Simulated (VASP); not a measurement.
# TaSeS (P3m1) in VASP: a series of runs, part 2 of 2

VASP 6.6.1.

## 6. Single point, PBEsol

The input, INCAR:

```
SYSTEM = TaSeS
PREC = Accurate ; ENCUT = 500
EDIFF = 1E-6 ; ISMEAR = 1
SIGMA = 0.1 ; LREAL = .FALSE.
LASPH = .TRUE. ; NELM = 120
ALGO = Normal ; ISIF = 2
LWAVE = .FALSE. ; LCHARG = .FALSE.
GGA = PS ; NBANDS = 18
GGA_COMPAT = .FALSE.
```

The input, KPOINTS:

```
regular mesh
0
G
  4 4 2
  0 0 0
```

The input, POSCAR:

```
TaSeS
1.0
    3.4333280000      0.0000000000      0.0000000000
   -1.7166640000      2.9733492675      0.0000000000
    0.0000000000      0.0000000000      6.3999500000
Ta Se S
1 1 1
Direct
    0.0000000000      0.0000000000      0.0106000000
    0.6666666667      0.3333333333      0.7439100000
    0.3333333333      0.6666666667      0.2454900000
```

Potentials or basis: VASP PAW PBE potentials, release 64 (Ta_pv, Se, S).

On the command line:

```console
> cat potpaw_PBE.64/Ta_pv/POTCAR potpaw_PBE.64/Se/POTCAR potpaw_PBE.64/S/POTCAR > POTCAR
> mpirun -np 1 vasp_std > vasp.out
```

OUTCAR:

```text
SYSTEM = TaSeS
   PREC = Accurate
   ENCUT = 500
   EDIFF = 1E-6
   ISMEAR = 1
   LREAL = .FALSE.
   LASPH = .TRUE.
   NELM = 120
   ISIF = 2
   GGA = PS

 ion  position               nearest neighbor table
   1  0.000  0.000  0.011-   3 2.49   3 2.49   3 2.49   2 2.62   2 2.62   2 2.62
   2  0.667  0.333  0.744-   1 2.62   1 2.62   1 2.62
   3  0.333  0.667  0.245-   1 2.49   1 2.49   1 2.49

  LATTYP: Found a hexagonal cell.
 ALAT       =     3.4333280000
 C/A-ratio  =     1.8640660024

  Lattice vectors:

 A1 = (   3.4333280000,   0.0000000000,   0.0000000000)
 A2 = (  -1.7166640000,   2.9733492675,   0.0000000000)
 A3 = (   0.0000000000,   0.0000000000,   6.3999500000)

Analysis of symmetry for initial positions (statically):
=====================================================================
 Subroutine PRICEL returns:
 Original cell was already a primitive cell.

 Routine SETGRP: Setting up the symmetry group for a
 hexagonal supercell.

 Subroutine GETGRP returns: Found  6 space group operations
 (whereof  6 operations were pure point group operations)
 out of a pool of 24 trial point group operations.

The static configuration has the point symmetry C_3v.

Analysis of symmetry for dynamics (positions and initial velocities):
=====================================================================
 Subroutine PRICEL returns:
 Original cell was already a primitive cell.

 Routine SETGRP: Setting up the symmetry group for a
 hexagonal supercell.

 Subroutine GETGRP returns: Found  6 space group operations
 (whereof  6 operations were pure point group operations)
 out of a pool of 24 trial point group operations.

The dynamic configuration has the point symmetry C_3v.

 Subroutine INISYM returns: Found  6 space group operations
 (whereof  6 operations are pure point group operations),
 and found     1 'primitive' translations

----------------------------------------------------------------------------------------

                                     Primitive cell

  volume of cell :      65.3338

  direct lattice vectors                    reciprocal lattice vectors
     3.433328000  0.000000000  0.000000000     0.291262588  0.168160534  0.000000000
    -1.716664000  2.973349268  0.000000000     0.000000000  0.336321068  0.000000000
     0.000000000  0.000000000  6.399950000     0.000000000  0.000000000  0.156251221

  length of vectors
     3.433328000  3.433328000  6.399950000     0.336321068  0.336321068  0.156251221

  position of ions in fractional coordinates (direct lattice)
     0.000000000  0.000000000  0.010600000
     0.666666667  0.333333333  0.743910000
     0.333333333  0.666666667  0.245490000

  ion indices of the primitive-cell ions
   primitive index   ion index
                 1           1
                 2           2
                 3           3

----------------------------------------------------------------------------------------

 KPOINTS: regular mesh

Automatic generation of k-mesh.
 Grid dimensions read from file:
 generate k-points for:    4    4    2

 Generating k-lattice:

  Cartesian coordinates                     Fractional coordinates (reciprocal lattice)
     0.072815647  0.042040133  0.000000000     0.250000000  0.000000000  0.000000000
     0.000000000  0.084080267  0.000000000     0.000000000  0.250000000  0.000000000
     0.000000000  0.000000000  0.078125610     0.000000000  0.000000000  0.500000000

  Length of vectors
     0.084080267  0.084080267  0.078125610

  Shift w.r.t. Gamma in fractional coordinates (k-lattice)
     0.000000000  0.000000000  0.000000000

 Subroutine IBZKPT returns following result:
 ===========================================

 Found      8 irreducible k-points:

 Following reciprocal coordinates:
            Coordinates               Weight
  0.000000  0.000000  0.000000      1.000000
  0.250000  0.000000  0.000000      6.000000
  0.500000  0.000000  0.000000      3.000000
  0.250000  0.250000  0.000000      6.000000
  0.000000  0.000000  0.500000      1.000000
  0.250000  0.000000  0.500000      6.000000
  0.500000  0.000000  0.500000      3.000000
  0.250000  0.250000  0.500000      6.000000
   k-points           NKPTS =      8   k-points in BZ     NKDIM =      8   number of bands    NBANDS=     18
   number of dos      NEDOS =    301   number of ions     NIONS =      3
   total plane-waves  NPLWV =  37632
   dimension x,y,z NGX =    28 NGY =   28 NGZ =   48
   dimension x,y,z NGXF=    56 NGYF=   56 NGZF=   96
   ions per type =               1   1   1
   NGX,Y,Z   is equivalent  to a cutoff of  13.56, 13.56, 12.47 a.u.
   NGXF,Y,Z  is equivalent  to a cutoff of  27.12, 27.12, 24.94 a.u.
 SYSTEM =  TaSeS
   PREC   = accura    normal or accurate (medium, high low for compatibility)
   ISTART =      0    job   : 0-new  1-cont  2-samecut
   ICHARG =      2    charge: 1-file 2-atom 10-const
   ISPIN  =      1    spin polarized calculation?
   LNONCOLLINEAR =      F non collinear calculations
   LSORBIT =      F    spin-orbit coupling
   LASPH  =      T    aspherical Exc in radial PAW
   ENCUT  =  500.0 eV  36.75 Ry    6.06 a.u.   6.26  6.26 11.67*2*pi/ulx,y,z
   NELM   =    120;   NELMIN=  2; NELMDL= -5     # of ELM steps
   EDIFF  = 0.1E-05   stopping-criterion for ELM
   LREAL  =      F    real-space projection
   EDIFFG = 0.1E-04   stopping-criterion for IOM
   NSW    =      0    number of steps for IOM
   IBRION =     -1    ionic relax: 0-MD 1-quasi-New 2-CG
   NFREE  =      0    steps in history (QN), initial steepest desc. (CG)
   ISIF   =      2    stress and relaxation
   ISYM   =      2    0-nonsym 1-usesym 2-fastsym
   POTIM  = 0.5000    time-step for ionic-motion
   TEBEG  =    0.0;   TEEND  =   0.0 temperature during run
   PSTRESS=    0.0 pullay stress
   NELECT =      23.0000    total number of electrons
   NUPDOWN=      -1.0000    fix difference up-down
   EMIN   =  10.00;   EMAX   =-10.00  energy-range for DOS
   EFERMI =   0.00;   METHOD = LEGACY
   ISMEAR =     1;   SIGMA  =   0.10  broadening in eV -4-tet -1-fermi 0-gaus
   EFERMI_NEDOS =   21; number of points for ismear=-14 and -15
   IALGO  =     38    algorithm
   IMIX   =      4    mixing-type and parameters
     AMIX     =   0.40;   BMIX     =  1.00
     AMIX_MAG =   1.60;   BMIX_MAG =  1.00
  volume/ion in A,a.u.               =      21.78       146.96
  Fermi-wavevector in a.u.,A,eV,Ry     =   1.155948  2.184424 18.180309  1.336215
  Thomas-Fermi vector in A             =   2.292572
   LORBIT       =      0    0 simple, 1 ext, 2 COOP (PROOUT), +10 PAW based schemes
   GGA     = PS    functional components
   LHFCALC =     F    Hartree Fock is set to
   AEXX    =    0.0000 exact exchange contribution
   IVDW    =     0    specifies the selected vdW correction
   LEPSILON=     F    determine dielectric tensor
   LRPA    =     F    only Hartree local field effects (RPA)
 non-spin polarized calculation
 Methfessel and Paxton  Order N= 1 SIGMA  =   0.10
  energy-cutoff  :      500.00
  volume of cell :       65.33
 maximum number of plane-waves:      1680
 NGX is ok and might be reduce to    28
   NGX = 13   NGY = 13   NGZ = 23

 number of electron      23.0000002 magnetization

 Free energy of the ion-electron system (eV)
  ---------------------------------------------------
  ext. energy  EPLUGINS =         0.00000000
  ---------------------------------------------------
  free energy    TOTEN  =       -23.58234695 eV

  energy without entropy =      -23.58443041  energy(sigma->0) =      -23.58304143

 E-fermi :   4.1433     XC(G=0): -10.2400

 val. band max:        4.1068956637   @ k =   0.0000   0.0000   0.5000
 cond. band min:       4.2065234204   @ k =   0.0000   0.0000   0.0000
 fundamental gap:      0.0996277568
 Fermi energy:         4.1432641156

 k-point     1 :       0.0000    0.0000    0.0000
  band No.  band energies     occupation
      1     -30.7875      2.00000
      2     -30.7875      2.00000
      3     -30.7726      2.00000
      4     -10.2567      2.00000
      5      -8.7380      2.00000
      6      -2.1076      2.00000
[... 10 lines left out ...]
     17       8.8552      0.00000
     18       9.7574      0.00000
[... 127 lines left out ...]
 k-point     8 :       0.2500    0.2500    0.5000
  band No.  band energies     occupation
      1     -30.9643      2.00000
      2     -30.8809      2.00000
      3     -30.7299      2.00000
      4      -8.5408      2.00000
      5      -8.4083      2.00000
      6      -1.1507      2.00000
[... 10 lines left out ...]
     17      10.7702      0.00000
     18      11.8911      0.00000

------------------------ aborting loop because EDIFF is reached ----------------------------------------

  FORCE on cell =-STRESS in cart. coord.  units (eV):
  Direction    XX          YY          ZZ          XY          YZ          ZX
  --------------------------------------------------------------------------------------
  -------------------------------------------------------------------------------------
  Total       -2.0523772     -2.0523772     -1.2725205      0.0000000      0.0000000      0.0000000
  in kB      -50.3303499    -50.3303499    -31.2059624      0.0000000      0.0000000      0.0000000
  external PRESSURE =     -43.9555541 kB  Pullay stress =       0.0000000 kB

 VOLUME and BASIS-vectors are now :
 -----------------------------------------------------------------------------
  energy-cutoff  :      500.00
  volume of cell :       65.33
      direct lattice vectors                 reciprocal lattice vectors
     3.433328000  0.000000000  0.000000000     0.291262588  0.168160534  0.000000000
    -1.716664000  2.973349268  0.000000000     0.000000000  0.336321068  0.000000000
     0.000000000  0.000000000  6.399950000     0.000000000  0.000000000  0.156251221

 POSITION                                       TOTAL-FORCE (eV/Angst)
 -----------------------------------------------------------------------------------
      0.00000      0.00000      0.06784         0.000000     -0.000000     -0.117457
      1.71666      0.99112      4.76099        -0.000000      0.000000      0.409601
     -0.00000      1.98223      1.57112         0.000000     -0.000000     -0.292144
 -----------------------------------------------------------------------------------
    total drift:                               -0.000000     -0.000000     -0.000025

  FREE ENERGIE OF THE ION-ELECTRON SYSTEM (eV)
  ---------------------------------------------------
  free  energy   TOTEN  =       -23.5823469469 eV

  energy  without entropy=      -23.5844304057  energy(sigma->0) =      -23.58304143
```

OSZICAR:

```text
N       E                     dE             d eps       ncg     rms          rms(c)
DAV:   1     0.139255978932E+03    0.13926E+03   -0.11280E+04   288   0.111E+03
DAV:   2    -0.190401660070E+02   -0.15830E+03   -0.15524E+03   386   0.265E+02
DAV:   3    -0.249433846865E+02   -0.59032E+01   -0.58849E+01   350   0.500E+01
DAV:   4    -0.250084528039E+02   -0.65068E-01   -0.65024E-01   402   0.567E+00
DAV:   5    -0.250093789702E+02   -0.92617E-03   -0.92612E-03   374   0.655E-01    0.165E+01
DAV:   6    -0.237490856053E+02    0.12603E+01   -0.54399E+00   312   0.138E+01    0.813E+00
DAV:   7    -0.236103904194E+02    0.13870E+00   -0.92725E-01   308   0.483E+00    0.401E+00
DAV:   8    -0.235850690602E+02    0.25321E-01   -0.17332E-01   344   0.258E+00    0.690E-01
DAV:   9    -0.235824973401E+02    0.25717E-02   -0.10018E-02   326   0.700E-01    0.320E-01
DAV:  10    -0.235823039195E+02    0.19342E-03   -0.25192E-03   350   0.308E-01    0.102E-01
DAV:  11    -0.235823218230E+02   -0.17904E-04   -0.28948E-04   296   0.951E-02    0.519E-02
DAV:  12    -0.235823395552E+02   -0.17732E-04   -0.28589E-05   320   0.343E-02    0.242E-02
DAV:  13    -0.235823462853E+02   -0.67301E-05   -0.97874E-06   342   0.203E-02    0.476E-03
DAV:  14    -0.235823469469E+02   -0.66156E-06   -0.93564E-07   230   0.643E-03
   1 F= -.23582347E+02 E0= -.23583041E+02  d E =0.208346E-02
```

It took 16 s on 1 thread of Intel Xeon 8481C, shared host; peak memory 0.19 GiB.

Results:

```yaml
Free_energy: -23.5823 eV
Pressure: -4.4 GPa
Largest_force: 0.410 eV/Å
Band_gap_on_the_k_mesh: zero (an odd number of electrons rules out a gap without spin polarisation)
```

Forces in eV/Å, atoms in the order of the input:
```
Ta   0.000  0.000 -0.117
Se   0.000  0.000  0.410
S    0.000  0.000 -0.292
```

Levels at points of the mesh, in eV from the Fermi level:
| k point | band 7 | band 8 | band 9 | band 10 | band 11 | band 12 | band 13 | band 14 | band 15 | band 16 |
| --- | --- | --- | --- | --- | --- | --- | --- | --- | --- | --- |
| (0.00, 0.00, 0.00) | -3.19 | -3.19 | -1.23 | 0.06 | 0.06 | 0.31 | 0.50 | 0.50 | 4.09 | 4.09 |
| (0.50, 0.00, 0.00) | -4.27 | -3.86 | -3.23 | -2.88 | -1.42 | -0.60 | 2.63 | 3.13 | 4.08 | 4.88 |
| (0.00, 0.00, 0.50) | -3.17 | -3.17 | -3.12 | -0.04 | -0.04 | 0.48 | 0.48 | 1.09 | 4.35 | 4.35 |
| (0.50, 0.00, 0.50) | -4.69 | -3.83 | -3.32 | -1.99 | -1.22 | -0.90 | 2.63 | 3.11 | 4.40 | 4.41 |

Caveat: the k points lie up to 0.53 Å⁻¹ apart, too coarse for converged energies and pressures of a metal; the PAW data sets were made with another functional, which shifts forces and pressure a little; spin-orbit coupling is left out, which moves the levels of the heavy elements; this functional lacks dispersion, which binds layers or chains, so the pressure and a relaxed spacing across them are unreliable; an odd number of electrons without spin polarisation forces a metal; a magnetic or distorted state may lie lower.

## 7. Summary

```csv
k mesh,gap on the mesh (eV),pressure (GPa),largest force (eV/Å)
6 × 6 × 3,none,-4.1,0.44
3 × 3 × 2,none,-4.7,0.31
5 × 5 × 2,none,-3.9,0.58
7 × 7 × 3,none,-4.4,0.35
4 × 4 × 2,none,-4.4,0.41
```

Alike in all rows: task single point; level PBEsol; potentials or basis VASP PAW PBE potentials, release 64 (Ta_pv, Se, S); no spin polarisation; cell as given; cutoff (eV) 500; smearing methfessel-paxton 0.1 eV.

Caveats: some runs use coarse meshes; the PAW data sets were made with another functional, which shifts forces and pressure a little; spin-orbit coupling is left out, which moves the levels of the heavy elements; this functional lacks dispersion, which binds layers or chains, so the pressure and a relaxed spacing across them are unreliable; an odd number of electrons without spin polarisation forces a metal; a magnetic or distorted state may lie lower; the cell stands under tension (at least some runs).

Absolute energies hang on the potentials; compare differences alone.

The gap in the log of VASP goes by the Fermi energy; the results here count the filled bands.